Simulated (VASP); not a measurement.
# What goes wrong when the gap of BiPbIO2 is computed with a bad input, part 2 of 2

Aim: see how common mistakes in a band-structure run show up, on BiPbIO2. The starting structure is a computed structure from the Materials Project. Cell and atoms stay as given unless a step says otherwise.

VASP 6.6.1.

Results so far: reference 1.662 eV; a cutoff far too low 1.503 eV; one electron missing no gap to read.

## (5) Bands with a hybrid's name typed into the meta-GGA tag

Level of this step: the functional as typed; plane waves and PAW (Bi_d, Pb_d, I, O) (VASP).

A slip made on purpose: a hybrid's name typed into the meta-GGA tag. Against step 2 the input has METAGGA = HSE06 and no GGA (also changed: NELM).

Input file INCAR:

```
SYSTEM = BiPbIO2
PREC = Accurate
ENCUT = 460
EDIFF = 1E-06
NELM = 60
ISMEAR = 0
SIGMA = 0.03
LREAL = .FALSE.
ALGO = Normal
NBANDS = 39
LORBIT = 11
LWAVE = .FALSE.
LCHARG = .FALSE.
KPAR = 4
METAGGA = HSE06
```

Input file POSCAR:

```
BiPbIO2
1.0
   -2.0367310000      2.0367310000      6.9416400000
    2.0367310000     -2.0367310000      6.9416400000
    2.0367310000      2.0367310000     -6.9416400000
Bi Pb I O
1 1 1 2
Direct
    0.3342220000      0.3342220000      0.0000000000
    0.6595680000      0.6595680000      0.0000000000
    0.9933470000      0.9933470000      0.0000000000
    0.2564310000      0.7564310000      0.5000000000
    0.7564310000      0.2564310000      0.5000000000
```

Input file KPOINTS:

```
Automatic mesh
0
Gamma
8 8 8
0 0 0
```

Input file KPOINTS_OPT:

```
Line mode
8
Line-mode
Reciprocal
  0.00000000   0.00000000   0.00000000 GAMMA
  0.00000000   0.00000000   0.50000000 X

  0.00000000   0.00000000   0.50000000 X
 -0.04304405   0.04304405   0.50000000 Y

 -0.04304405   0.04304405   0.50000000 Y
 -0.27152203   0.27152203   0.27152203 S

 -0.27152203   0.27152203   0.27152203 S
  0.00000000   0.00000000   0.00000000 GAMMA

  0.00000000   0.00000000   0.00000000 GAMMA
  0.50000000   0.50000000  -0.50000000 Z

  0.50000000   0.50000000  -0.50000000 Z
  0.27152203   0.72847797  -0.27152203 S1

  0.27152203   0.72847797  -0.27152203 S1
  0.00000000   0.50000000   0.00000000 N

  0.00000000   0.50000000   0.00000000 N
  0.25000000   0.25000000   0.25000000 P

  0.25000000   0.25000000   0.25000000 P
  0.50000000   0.50000000  -0.04304405 Y1

  0.50000000   0.50000000  -0.04304405 Y1
  0.50000000   0.50000000  -0.50000000 Z

  0.00000000   0.00000000   0.50000000 X
  0.25000000   0.25000000   0.25000000 P
```

Potentials, in the order of the species: Bi_d, Pb_d, I and O (LDA family, release 64).

The run is started by

```bash
$ mpirun -np 4 vasp_std
```

What it wrote:

```text
[banner, memory and clock lines left out]
running    4 mpi-ranks, on    1 nodes
[...]
|                                                                             |
|     EEEEEEE  RRRRRR   RRRRRR   OOOOOOO  RRRRRR      ###     ###     ###     |
|     E        R     R  R     R  O     O  R     R     ###     ###     ###     |
|     E        R     R  R     R  O     O  R     R     ###     ###     ###     |
|     EEEEE    RRRRRR   RRRRRR   O     O  RRRRRR       #       #       #      |
|     E        R   R    R   R    O     O  R   R                               |
|     E        R    R   R    R   O     O  R    R      ###     ###     ###     |
|     EEEEEEE  R     R  R     R  OOOOOOO  R     R     ###     ###     ###     |
|                                                                             |
|     Error: One of the selected functionals does not exist.                  |
|                                                                             |
|       ---->  I REFUSE TO CONTINUE WITH THIS SICK JOB ... BYE!!! <----       |
|                                                                             |

1
1
1
1
```

It took 3.6 s on 4 MPI ranks of Intel Xeon 6975P-C (Granite Rapids), shared host.

VASP stopped with this message: “Error: One of the selected functionals does not exist”.

## (6) Bands with too few electronic steps

A slip made on purpose: too few electronic steps. Against step 2 the input has NELM = 4.

Input file INCAR:

```
SYSTEM = BiPbIO2
PREC = Accurate
ENCUT = 460
EDIFF = 1E-06
NELM = 4
ISMEAR = 0
SIGMA = 0.03
LREAL = .FALSE.
ALGO = Normal
GGA = CA
NBANDS = 39
LORBIT = 11
LWAVE = .FALSE.
LCHARG = .FALSE.
KPAR = 4
```

POSCAR is that of step 5.

KPOINTS is that of step 5.

KPOINTS_OPT is that of step 5.

The run is started by

```bash
$ mpirun -np 4 vasp_std
```

What it wrote:

```text
[... set-up lines as in an earlier step ...]
 entering main loop
       N       E                     dE             d eps       ncg     rms          rms(c)
[... 4 cycles as in an earlier step ...]
 -----------------------------------------------------------------------------
|                                                                             |
|           W    W    AA    RRRRR   N    N  II  N    N   GGGG   !!!           |
|           W    W   A  A   R    R  NN   N  II  NN   N  G    G  !!!           |
|           W    W  A    A  R    R  N N  N  II  N N  N  G       !!!           |
|           W WW W  AAAAAA  RRRRR   N  N N  II  N  N N  G  GGG   !            |
|           WW  WW  A    A  R   R   N   NN  II  N   NN  G    G                |
|           W    W  A    A  R    R  N    N  II  N    N   GGGG   !!!           |
|                                                                             |
|     The electronic self-consistency was not achieved in the given           |
|     number of steps (NELM). The forces and other quantities evaluated       |
|     might not be reliable so examine the results carefully. If you find     |
|     spurious results, we suggest increasing NELM, if you were close to      |
|     convergence or switching to a different ALGO or adjusting the           |
|     density mixing parameters otherwise.                                    |
|                                                                             |
 -----------------------------------------------------------------------------

   1 F= -.32015498E+02 E0= -.32015498E+02  d E =-.815537E-30
 Start KPOINTS_OPT (optional k-point list driver)
k-point batch [1-59\88]
       N       E                     dE             ncg
DAV:   1     0.125569766624E+05   -0.41954E+05     4609
DAV:   2    -0.144028975700E+05   -0.26960E+05     4671
DAV:   3    -0.180416279638E+05   -0.36387E+04     5724
DAV:   4    -0.182163753513E+05   -0.17475E+03     5526
k-point batch [60-88\88]
       N       E                     dE             ncg
DAV:   1     0.271975112312E+05   -0.34357E+05     2262
DAV:   2     0.140151306789E+05   -0.13182E+05     2366
DAV:   3     0.123148622805E+05   -0.17003E+04     2780
DAV:   4     0.122364409923E+05   -0.78421E+02     2718
```

It took 49 s on 4 MPI ranks; peak memory 2.1 GiB.

Parts of OUTCAR (step 6):

```text
  Total       13.4586033     13.4586033     24.3530370      0.0000000      0.0000000     -0.0000000
  in kB      187.2065975    187.2065975    338.7460863      0.0000000      0.0000000     -0.0000000
  external PRESSURE =     237.7197605 kB  Pullay stress =       0.0000000 kB

 POSITION                                       TOTAL-FORCE (eV/Angst)
 -----------------------------------------------------------------------------------
      0.00000      0.00000      4.64010         0.000000      0.000000      0.695711
      0.00000      0.00000      9.15697         0.000000      0.000000     -0.445753
      0.00000      0.00000     13.79091        -0.000000     -0.000000     -0.132940
      2.03673     -0.00000      3.56010        -0.000000      0.000000     -0.058509
     -0.00000      2.03673      3.56010         0.000000     -0.000000     -0.058509
 -----------------------------------------------------------------------------------
    total drift:                               -0.000000     -0.000000      0.037205

  FREE ENERGIE OF THE ION-ELECTRON SYSTEM (eV)
  ---------------------------------------------------
  free  energy   TOTEN  =       -32.0154981864 eV

  energy  without entropy=      -32.0154981864  energy(sigma->0) =      -32.01549819

[... 2 parts as in an earlier step ...]

[... 1 further part left out ...]
[key lines of the parts left out:]
E-fermi :   4.5568
```

The electronic loop didn't reach EDIFF within its 4 cycles (NELM).

## (7) All runs side by side

```csv
run,ended,gap (eV),change (eV),core minutes
reference,converged,1.662,-,10.3
a cutoff far too low,converged,1.503,-0.158,1.47
one electron missing,converged,none,-,10.9
a hybrid's name typed into the meta-GGA tag,stopped by VASP,-,-,0.24
too few electronic steps,not converged,-,-,3.27
```

Core minutes are wall time times ranks of the run shown, on a shared host.

## (8) What came out

```yaml
reference_gap: 1.662 eV
gap_with_a_cutoff_far_too_low: 1.503 eV
gap_with_one_electron_missing: none to read from the occupations
run_with_a_hybrid_s_name_typed_into_the_meta_gga_tag: stopped by VASP
run_with_too_few_electronic_steps: not converged
```

What this shows: VASP stopped by itself in the run with a hybrid's name typed into the meta-GGA tag. The run with too few electronic steps didn't converge. Finished, but with signs in the output that stand out against the reference: a cutoff far too low, with the gap changed by -0.16 eV (signs: a stress of up to 113.8 GPa and forces of up to 0.89 eV/Å); one electron missing, with no gap to read, since by its occupations the run counts as a metal (its levels may still leave one) (signs: a warning on the charge density, a stress of up to 23.3 GPa and forces of up to 0.98 eV/Å). Further runs on this material are not shown.

[Lines on the potential files, build, host, timing and source positions are cut from VASP's logs without a mark.]

[Logs are printed without paths, hosts, clocks, repeated set-up lines and the standing remarks that a program may print on its own settings, such as how far it seeks lower states.]

[Hosts, paths, dates, database ids (printed as entryN), source tags and the programs' standing remarks are cut or masked in the printed files.]
